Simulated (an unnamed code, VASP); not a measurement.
# Cross-check of ZrSe2 between VASP and the unnamed code, part 2 of 3

Aim: how closely do two programs agree when they are given the same cell, functional and k mesh?

VASP 6.6.1 and the unnamed code.

So far: The structure; VASP: band structure, HSE06.

## 3. The unnamed code: band structure, HSE06

Level of this step: the unnamed code beside VASP: Kohn-Sham DFT, plane waves, HSE06 (unnamed code).

The unnamed code runs on its default PAW (the set named soft_2) files.

The same cell, functional, mesh and smearing now go to the unnamed code, which takes its cutoff from its data sets.

Input file input.yaml:

```yaml
crystal:
  lattice:
    - [3.8111525102, 0.0, 0.0]
    - [-1.9055762551, 3.3005548915, 0.0]
    - [0.0, 0.0, 6.39990689]
  atoms:
    - { symbol: Zr, position: [0.0, 0.0, 0.0] }
    - { symbol: Se, position: [0.66666667, 0.33333333, 0.75588241] }
    - { symbol: Se, position: [0.33333333, 0.66666667, 0.24411759] }
hamiltonian:
  xc: { exchange: pbe, correlation: pbe, exx: { coeff: 0.25, omega: 0.2 } }
  pseudopotentials: { kind: paw }
kpoints:
  mp_grid: { grid: [4, 4, 2] }
  band_path:
    path:
      - [0.0, 0.0, 0.0]
      - [0.4, 0.0, 0.0]
      - [0.4, 0.2, 0.0]
      - [0.2, 0.2, 0.0]
      - [0.0, 0.0, 0.1]
      - [0.0, 0.0, 0.5]
      - [0.4, 0.0, 0.5]
      - [0.5, 0.0, 0.5]
      - [0.4, 0.2, 0.5]
      - [0.2, 0.2, 0.5]
      - [0.5, 0.0, 0.4]
      - [0.33333, 0.33333, 0.0]
      - [0.33333, 0.33333, 0.5]
    npoints: 1
scf:
  occupations: { method: gaussian, width: 0.02 }
  n_extra_bands: 7
output:
  forces: true
  stress: true
  eigenvalues: true
```

Started as:

```sh
$ dft run input.yaml --threads 4 --pin off --max-ram 9216MiB --backend cpu --events-out ev --progress --plain --runs-dir out
```

Numbers of over 12 decimals in the logs are rounded to 6 here.

Output:

```text
Warning: output.stress: scf.convergence.dr2_threshold = 1e-7 eV (the SCF's general default) is looser than the 3e-10 eV advised for a printed stress (1e-10 eV for each atom of the cell: 3). What an SCF threshold leaves in a stress goes as its square root, and in the free energy as the threshold itself, and one threshold admits the most on a small cell: [figures from the program's tests cut] Set scf.convergence.dr2_threshold to 3e-10 eV or tighter. The threshold is an SCF's pass mark: one that does not reach it within its budget of iterations ends unconverged, or closes short of it on a stop that the run arms, and scf.convergence.dr2_threshold's page says what that costs each kind of run
Warning: output.stress: scf.exx.energy_threshold = 1e-6 eV is looser than the 3e-8 eV advised for a stress under a hybrid functional (1e-8 eV for each atom of the cell: 3). Every SCF of the exchange loop can meet its threshold on dr2 while the loop round them stops early: no threshold on dr2 bounds what that leaves in the stress. Set scf.exx.energy_threshold to 3e-8 eV or tighter. The threshold is the loop's pass mark: a loop that does not reach it within its budget of cycles ends unconverged, and scf.exx.energy_threshold's page has the law
scf.n_extra_bands = 7 over 22 filled bands (N_el = 44.0): the run solves 29 bands
Engine: dft, x86_64-unknown-linux-gnu
Pseudopotentials: kind: paw
Pseudopotential: Zr, paw, valence charge 12, recommended cutoff 420 eV (normal), Zr.paw
Pseudopotential: Se, paw, valence charge 16, recommended cutoff 420 eV (normal), Se.paw
Functional definition: unnamed
  parameter a_1 = 0.25
  parameter omega_1 = 0.2/angstrom
  exchange = pbe_x + (-a_1)*pbe_x_sr(omega_1) + a_1*exact_x_sr(omega_1)
  correlation = pbe_c
Crystal: 3 atoms, lattice volume = 80.504 Å³
Basis set: ecut = 420 eV, 1581 PW (Γ), exchange–correlation on 54×54×90 points (8 copies of the dense FFT grid, shifted against one another)
Bands: 29, of which v1, the nominal top of the filled ones, is band 22 counted from 1 (21 counted from 0)
Symmetry: 12 space group operations
Space group: P-3m1 (ITA 164), of the structure as read, at distance tolerance 4.3e-5 Å
k-points: 8 of 32
Non-local potential: Zr, projectors of the file, l = 0: 3, l = 1: 2, l = 2: 2, l = 3: 2
Non-local potential: Se, projectors of the file, l = 0: 2, l = 1: 2, l = 2: 3, l = 3: 1
PAW form: soft (Blöchl's): semilocal exchange-correlation on the pseudo side does not see the compensation charge
PAW frozen core: Zr, regenerated for the run's functional, and the local potential with it (the file was generated under x = pbe(κ = 0.804, μ = 0.219515), c = pbe(β = 0.066725))
PAW frozen core: Se, regenerated for the run's functional, and the local potential with it (the file was generated under x = pbe(κ = 0.804, μ = 0.219515), c = pbe(β = 0.066725))
PAW one-centre angular grid: Zr, 590 points (default); XC on 64 Gauss nodes
PAW one-centre angular grid: Se, 590 points (default); XC on 64 Gauss nodes
Initial density: superposition of atomic densities (neutral atoms: chi_scale 0, normalization atom), corrected by the library's trained network
Initial wavefunctions: pseudopotential atomic-orbital guess
Functional: x = pbe(κ = 0.804, μ = 0.219515), c = pbe(β = 0.066725), warm-up for x = pbe(κ = 0.804, μ = 0.219515) + 0.25 (exact − pbe) at short range (hse, ω = 0.2 Å⁻¹), c = pbe(β = 0.066725)
SCF iter   1: F=—  HF=-15125.958045 eV  |F-HF|=—  |Δ(HF+E_count)|=         —  Δρ=2.67e-3  dr2=1.25e-2  ethr=1.77e-3  ⟨swp⟩=7.1  Hψ=887  notcnv=0
preconditioner: auto → none  [insulator: Δε(μ)=0.453 eV  Ē_g=8.920 eV  σ=0.020 eV  W_gap=1.00  n_scr=22 (ndim 8)  ℏωp=16.6 eV  f_vac=0.100  D(μ)=0.00/eV (n_scr^D=0)]
SCF iter   2: F=—  HF=-15125.959541 eV  |F-HF|=—  |Δ(HF+E_count)|=   1.50e-3  Δρ=2.53e-3  dr2=1.83e-2  ethr=2.83e-5  ⟨swp⟩=4.2  Hψ=649  notcnv=0
iter 3 solved again at ethr=2.16e-6 eV; its pass at ethr=2.83e-5 eV (dr2=9.51e-4 eV) is discarded
SCF iter   3: F=—  HF=-15125.956455 eV  |F-HF|=—  |Δ(HF+E_count)|=   3.09e-3  Δρ=6.25e-4  dr2=9.58e-4  ethr=2.16e-6  ⟨swp⟩=2.0  Hψ=981  notcnv=0
SCF iter   4: F=—  HF=-15125.956371 eV  |F-HF|=—  |Δ(HF+E_count)|=   8.44e-5  Δρ=2.41e-4  dr2=3.80e-5  ethr=2.16e-6  ⟨swp⟩=3.0  Hψ=452  notcnv=0
SCF iter   5: F=-15125.956409 eV  HF=-15125.956407 eV  |F-HF|=1.46e-6  |Δ(HF+E_count)|=   3.60e-5  Δρ=6.15e-5  dr2=1.59e-6  ethr=8.64e-8  ⟨swp⟩=3.2  Hψ=480  notcnv=0
SCF 1 stopped early in 5 iterations: F = -15125.956409 eV  dr2 = 1.59e-6
  greatest PAW one-centre occupation: 1.000 electrons in one spin orbital (limit 2), on the Se atom at site 2 (counted from 0), in its partial waves of l = 2
Initial density: handed on by an earlier stage of this run
Initial wavefunctions: those handed on with the density
Functional: x = pbe(κ = 0.804, μ = 0.219515) + 0.25 (exact − pbe) at short range (hse, ω = 0.2 Å⁻¹), c = pbe(β = 0.066725)
[...]
SCF iter   3: F=—  HF=-15131.575478 eV  |F-HF|=—  |Δ(HF+E_count)|=   5.44e-2  Δρ=2.02e-3  dr2=4.47e-3  ethr=3.62e-8  ⟨swp⟩=6.0  Hψ=1098  notcnv=0
SCF iter   4: F=—  HF=-15131.588453 eV  |F-HF|=—  |Δ(HF+E_count)|=   1.30e-2  Δρ=1.34e-3  dr2=1.45e-3  ethr=3.62e-8  ⟨swp⟩=5.0  Hψ=885  notcnv=0
[...]
SCF iter   6: F=—  HF=-15131.588319 eV  |F-HF|=—  |Δ(HF+E_count)|=   2.23e-4  Δρ=1.44e-4  dr2=1.79e-5  ethr=3.62e-8  ⟨swp⟩=4.9  Hψ=575  notcnv=0
SCF iter   7: F=-15131.588316 eV  HF=-15131.588316 eV  |F-HF|=7.90e-8  |Δ(HF+E_count)|=   3.19e-6  Δρ=1.88e-5  dr2=3.05e-6  ethr=3.41e-8  ⟨swp⟩=3.0  Hψ=433  notcnv=0
SCF 2 stopped early in 7 iterations: F = -15131.588316 eV  dr2 = 3.05e-6
  Residual-converged pass: ⟨swp⟩=3.8  Hψ=667  notcnv=0  max |occ|·‖R‖ = 6.6e-6 eV (tolerance 6.7e-6 eV)  dr2=3.06e-6  dr2_onsite=2.17e-8  max |Δocc| = 0.0e0
hybrid outer 1: dexx = +1.576e-2 eV, tail = 1.16e-4 eV
Exchange kernel: α = 0.2500, screened, ω = 0.2000 Å⁻¹, Wigner–Seitz truncation, v(0) = 1087.9528 eV·Å³, q-mesh 4×4×2, nearest image of the exchange supercell L = 12.80 Å, pair-density grid 18×18×27, without the augmentation charges, whose exchange is taken in its separable form by FFT convolution over the k-point mesh (sized by the pseudopotential files, 24×24×45 at the most), smooth part of the exact exchange by density-matrix convolution
Frozen-core exchange: fock
SCF iter   1: F=—  HF=-15131.588647 eV  |F-HF|=—  |Δ(HF+E_count)|=         —  Δρ=5.05e-5  dr2=1.07e-6  ethr=1.32e-6  ⟨swp⟩=4.0  Hψ=486  notcnv=0
preconditioner: auto → none  [insulator: Δε(μ)=1.123 eV  Ē_g=10.283 eV  σ=0.020 eV  W_gap=1.00  n_scr=22 (ndim 8)  ℏωp=16.6 eV  f_vac=0.102  D(μ)=0.00/eV (n_scr^D=0)]
SCF iter   2: F=—  HF=-15131.588648 eV  |F-HF|=—  |Δ(HF+E_count)|=   1.36e-6  Δρ=2.61e-5  dr2=4.80e-7  ethr=2.14e-9  ⟨swp⟩=4.0  Hψ=690  notcnv=0
SCF iter   3: F=—  HF=-15131.588648 eV  |F-HF|=—  |Δ(HF+E_count)|=   8.70e-8  Δρ=1.10e-5  dr2=1.66e-7  ethr=7.98e-10  ⟨swp⟩=3.0  Hψ=423  notcnv=0
SCF iter   4: F=—  HF=-15131.588649 eV  |F-HF|=—  |Δ(HF+E_count)|=   7.37e-7  Δρ=6.53e-6  dr2=3.73e-8  ethr=8.58e-11  ⟨swp⟩=4.0  Hψ=766  notcnv=0
SCF iter   5: F=—  HF=-15131.588649 eV  |F-HF|=—  |Δ(HF+E_count)|=   9.37e-9  Δρ=1.09e-6  dr2=2.51e-9  ethr=6.85e-11  ⟨swp⟩=3.0  Hψ=439  notcnv=0
SCF iter   6: F=-15131.588649 eV  HF=-15131.588649 eV  |F-HF|=2.80e-10  |Δ(HF+E_count)|=   1.21e-8  Δρ=8.62e-7  dr2=5.24e-10  ethr=1.48e-12  ⟨swp⟩=4.1  Hψ=654  notcnv=0
SCF 3 converged in 6 iterations: F = -15131.588649 eV  dr2 = 5.24e-10
  Residual-converged pass: ⟨swp⟩=2.6  Hψ=414  notcnv=0  max |occ|·‖R‖ = 5.4e-7 eV (tolerance 5.4e-7 eV)  dr2=5.24e-10  dr2_onsite=1.40e-10  max |Δocc| = 0.0e0
hybrid outer 2: dexx = +1.019e-6 eV, tail = 3.11e-8 eV, Δε = 1.32e-3 eV (about 4.29e-5 eV left of the loop's levels), ΔF = 1.33e-2 eV/Å (tail 2.00e-3)
Exchange kernel: α = 0.2500, screened, ω = 0.2000 Å⁻¹, Wigner–Seitz truncation, v(0) = 1087.9528 eV·Å³, q-mesh 4×4×2, nearest image of the exchange supercell L = 12.80 Å, pair-density grid 18×18×27, without the augmentation charges, whose exchange is taken in its separable form by FFT convolution over the k-point mesh (sized by the pseudopotential files, 24×24×45 at the most), smooth part of the exact exchange by density-matrix convolution
Frozen-core exchange: fock
SCF iter   1: F=—  HF=-15131.588649 eV  |F-HF|=—  |Δ(HF+E_count)|=         —  Δρ=1.91e-6  dr2=1.93e-9  ethr=3.53e-10  ⟨swp⟩=5.6  Hψ=554  notcnv=0
SCF iter   2: F=-15131.588649 eV  HF=-15131.588649 eV  |F-HF|=6.00e-11  |Δ(HF+E_count)|=  9.82e-11  Δρ=4.59e-7  dr2=1.62e-10  ethr=3.10e-12  ⟨swp⟩=4.0  Hψ=643  notcnv=0
SCF 4 converged in 2 iterations: F = -15131.588649 eV  dr2 = 1.62e-10
  Residual-converged pass: ⟨swp⟩=2.8  Hψ=416  notcnv=0  max |occ|·‖R‖ = 6.2e-7 eV (tolerance 6.4e-7 eV)  dr2=1.63e-10  dr2_onsite=4.96e-11  max |Δocc| = 0.0e0
hybrid outer 3: dexx = +4.733e-10 eV, tail = 4.34e-10 eV, Δε = 4.01e-5 eV (about 8.06e-6 eV left of the loop's levels), ΔF = 8.64e-5 eV/Å (tail 2.00e-4)
NSCF: frozen V_eff on 13 k-points
hybrid SCF converged: 3 outer / 15 inner (+5 warm-up), last move |dexx| = 4.73e-10 eV, tail = 4.34e-10 eV
Stability not checked: this state was not tested for a lower state beside it, because the functional holds exact exchange (a hybrid, or Hartree-Fock), whose exchange loop this test does not read (fock_operator; see scf.lower_state_search)
Free energy (F): -15131.588649 eV
Frozen-core exchange: fock
Harris-Foulkes:  -15131.588649 eV  (|F-HF|=6.00e-11)
Internal energy: -15131.588649 eV  (E = F + TS)
E sigma→0 (E₀):  -15131.588649 eV
Fermi energy:    8.193299 eV
--- Per-component energies (eV) ---
  E_band       = -1042.621501
  E_kinetic    = 567.400580
  E_local      = -6088.230814  (includes V_loc(G=0)·N_el)
  E_nonlocal   = -1117.066695
  E_hartree    = 2870.609944
  E_xc         = -297.430347
  E_vxc        = -309.767996  (∫ρ·V_xc dr)
  E_exx        = -168.681520  (= α·E_x^exact, valence–valence)
  E_paw        = -6681.174401  (= ΣΔE_a)
  E_vpaw       = 501.187530  (= ΣTr[D̂ρ^β])
  E_aug_tail   = -0.001176  (compensation charges beyond the density's cutoff)
  E_ewald      = -4214.477804
  E_core_change = -2.536416  (= ΣΔE_core)
  E_smearing   = -0.000000  (= −TS)
  E_closure    = 0.000000  (closes the sum)
  Σ components = -15131.588649   (vs F -15131.588649, Δ=-1.82e-12)
--- Forces (eV/Å), atoms counted from 1 ---
  atom   1  Zr     0.00000000     0.00000000     0.00000000
  atom   2  Se     0.00000000     0.00000000     0.14549981
  atom   3  Se     0.00000000    -0.00000000    -0.14549981
  max |Σ_I F_I| component: 2.62e-31 eV/Å
--- Stress (GPa, compression-positive) ---
       -0.269219       0.000000       0.000000
        0.000000      -0.269219       0.000000
       -0.000000       0.000000      -0.247547
  P = ⅓ Tr σ = -0.2620 GPa (-2.620 kbar)
--- Band table (eV; the first three rows and the last of 8) ---
  k-point 0: bands = [... 18 lower, 4.7254, 7.5216, 7.6321, 7.6321, 9.5138, 9.5138, 10.0889, 12.8711, ... 3 higher]
  k-point 1: bands = [... 18 lower, 4.7603, 5.6435, 7.5089, 7.5089, 9.4938, 9.4938, 10.4746, 13.1855, ... 3 higher]
  k-point 2: bands = [... 18 lower, 4.7810, 4.9493, 6.5426, 7.0177, 9.2864, 10.6724, 10.8707, 12.6318, ... 3 higher]
  k-point 7: bands = [... 18 lower, 4.7876, 5.0431, 5.4069, 6.0110, 10.0975, 10.3777, 11.2953, 12.6038, ... 3 higher]
```

The job ended after 23 s (4 threads of Intel Xeon Platinum 8488C (Sapphire Rapids), shared host; peak memory 0.97 GiB; 81 s of CPU time).

## 4. Side by side

Known differences besides the PAW data sets themselves: exact exchange at q = 0 is treated differently, which shows on coarse meshes; VASP keeps PBE cores, the unnamed code makes them for the functional; the data sets hold 44 valence electrons in the unnamed code (default PAW (the set named soft_2) files) and 24 in VASP; the cutoff is 420 eV in the unnamed code and 400 eV in VASP; VASP takes a coarser grid for exact exchange (PRECFOCK = Fast). Total energies have different zeros and are not compared.

Compared:

```
                     quantity  unnamed  VASP  difference
gap over the path points (eV)   1.123  1.137      -0.014
```

Forces (eV/Å; atoms numbered as in POSCAR):

```
atom       unnamed x, y, z          VASP x, y, z
 Zr1   0.000, 0.000, 0.000   0.000, 0.000, 0.000
 Se2   0.000, 0.000, 0.145   0.000, 0.000, 0.162
 Se3  0.000, 0.000, -0.145  0.000, 0.000, -0.162
```

Levels at points of the path, from each program's valence-band top (eV; 4 filled, then empty):

```
k (reciprocal lattice)                                 unnamed                                    VASP
     0.000 0.000 0.000    -2.91 -0.11 0.00 0.00 1.88 1.88 2.46    -2.90 -0.11 0.00 0.00 1.89 1.89 2.47
     0.400 0.000 0.000  -3.04 -2.68 -1.76 -1.37 1.36 3.42 3.80  -3.03 -2.67 -1.75 -1.37 1.38 3.43 3.81
     0.400 0.200 0.000  -2.87 -2.59 -2.54 -1.91 2.33 3.46 3.56  -2.86 -2.58 -2.53 -1.90 2.33 3.47 3.57
     0.200 0.200 0.000  -3.43 -2.62 -2.23 -1.07 2.22 2.99 3.75  -3.41 -2.62 -2.22 -1.06 2.23 2.99 3.76
     0.000 0.000 0.100  -2.90 -0.30 -0.01 -0.01 1.88 1.88 2.53  -2.90 -0.29 -0.01 -0.01 1.89 1.89 2.54
     0.000 0.000 0.500  -2.87 -1.99 -0.12 -0.12 1.86 1.86 2.84  -2.87 -1.98 -0.12 -0.12 1.87 1.87 2.85
     0.400 0.000 0.500  -2.79 -2.54 -1.22 -1.18 1.22 3.44 3.75  -2.79 -2.53 -1.22 -1.18 1.24 3.46 3.76
     0.500 0.000 0.500  -2.84 -2.71 -1.16 -1.15 1.12 3.49 3.86  -2.83 -2.70 -1.15 -1.14 1.14 3.50 3.87
     0.400 0.200 0.500  -2.85 -2.71 -2.24 -1.63 2.08 3.44 3.44  -2.84 -2.70 -2.24 -1.62 2.09 3.44 3.45
     0.200 0.200 0.500  -2.67 -2.28 -2.24 -1.20 2.39 2.55 3.74  -2.66 -2.28 -2.23 -1.19 2.40 2.56 3.75
```

The forces differ by 7.6 meV/Å r.m.s., which is 10.0 % of the r.m.s. force of 0.08 eV/Å (both taken over all components). Among the levels compared (up to four filled and three empty ones at each point), filled levels agree within 13 meV and empty ones within 14 meV.

## 5. The unnamed code: band structure, HSE03

The same path points are solved in both programs, so levels can be compared one by one.

input.yaml: that of step 3 with these lines changed.

```diff
@@ -10,3 +10,3 @@
 hamiltonian:
-  xc: { exchange: pbe, correlation: pbe, exx: { coeff: 0.25, omega: 0.2 } }
+  xc: { exchange: pbe, correlation: pbe, exx: { coeff: 0.25, omega: 0.3 } }
   pseudopotentials: { kind: paw }
@@ -37 +37,5 @@
   eigenvalues: true
+  write_density: true
+  write_potential: true
+  elf: true
+  volumetric_format: npy
```

Output:

```text
[...]
Crystal: 3 atoms, lattice volume = 80.504 Å³
Basis set: ecut = 420 eV, 1581 PW (Γ), exchange–correlation on 54×54×90 points (8 copies of the dense FFT grid, shifted against one another)
Bands: 29, of which v1, the nominal top of the filled ones, is band 22 counted from 1 (21 counted from 0)
Symmetry: 12 space group operations
[...]
k-points: 8 of 32
[...]
--- Band table (eV; the first three rows and the last of 8) ---
  k-point 0: bands = [... 18 lower, 4.8866, 7.6234, 7.7300, 7.7300, 9.4197, 9.4197, 9.9772, 12.7653, ... 3 higher]
  k-point 1: bands = [... 18 lower, 4.9214, 5.7782, 7.6087, 7.6087, 9.3996, 9.3996, 10.3608, 13.0735, ... 3 higher]
  k-point 2: bands = [... 18 lower, 4.9319, 5.1040, 6.6608, 7.1301, 9.1922, 10.5596, 10.7522, 12.5282, ... 3 higher]
  k-point 7: bands = [... 18 lower, 4.9424, 5.1948, 5.5511, 6.1465, 9.9912, 10.2671, 11.1742, 12.4953, ... 3 higher]
[key lines of the parts left out:]
Free energy (F): -15131.533877 eV
Fermi energy:    8.199032 eV
P = ⅓ Tr σ = -0.1320 GPa (-1.320 kbar)
```

The job ended after 24 s (4 threads; peak memory 0.97 GiB).

(Continued in part 3 of 3.)

[Lines on the potential files, build, host, timing and source positions are cut from VASP's logs without a mark.]

[Logs are printed without paths, hosts, clocks, repeated set-up lines and the standing remarks that a program may print on its own settings, such as how far it seeks lower states.]

[Hosts, paths, dates, database ids (printed as entryN), source tags and the programs' standing remarks are cut or masked in the printed files.]
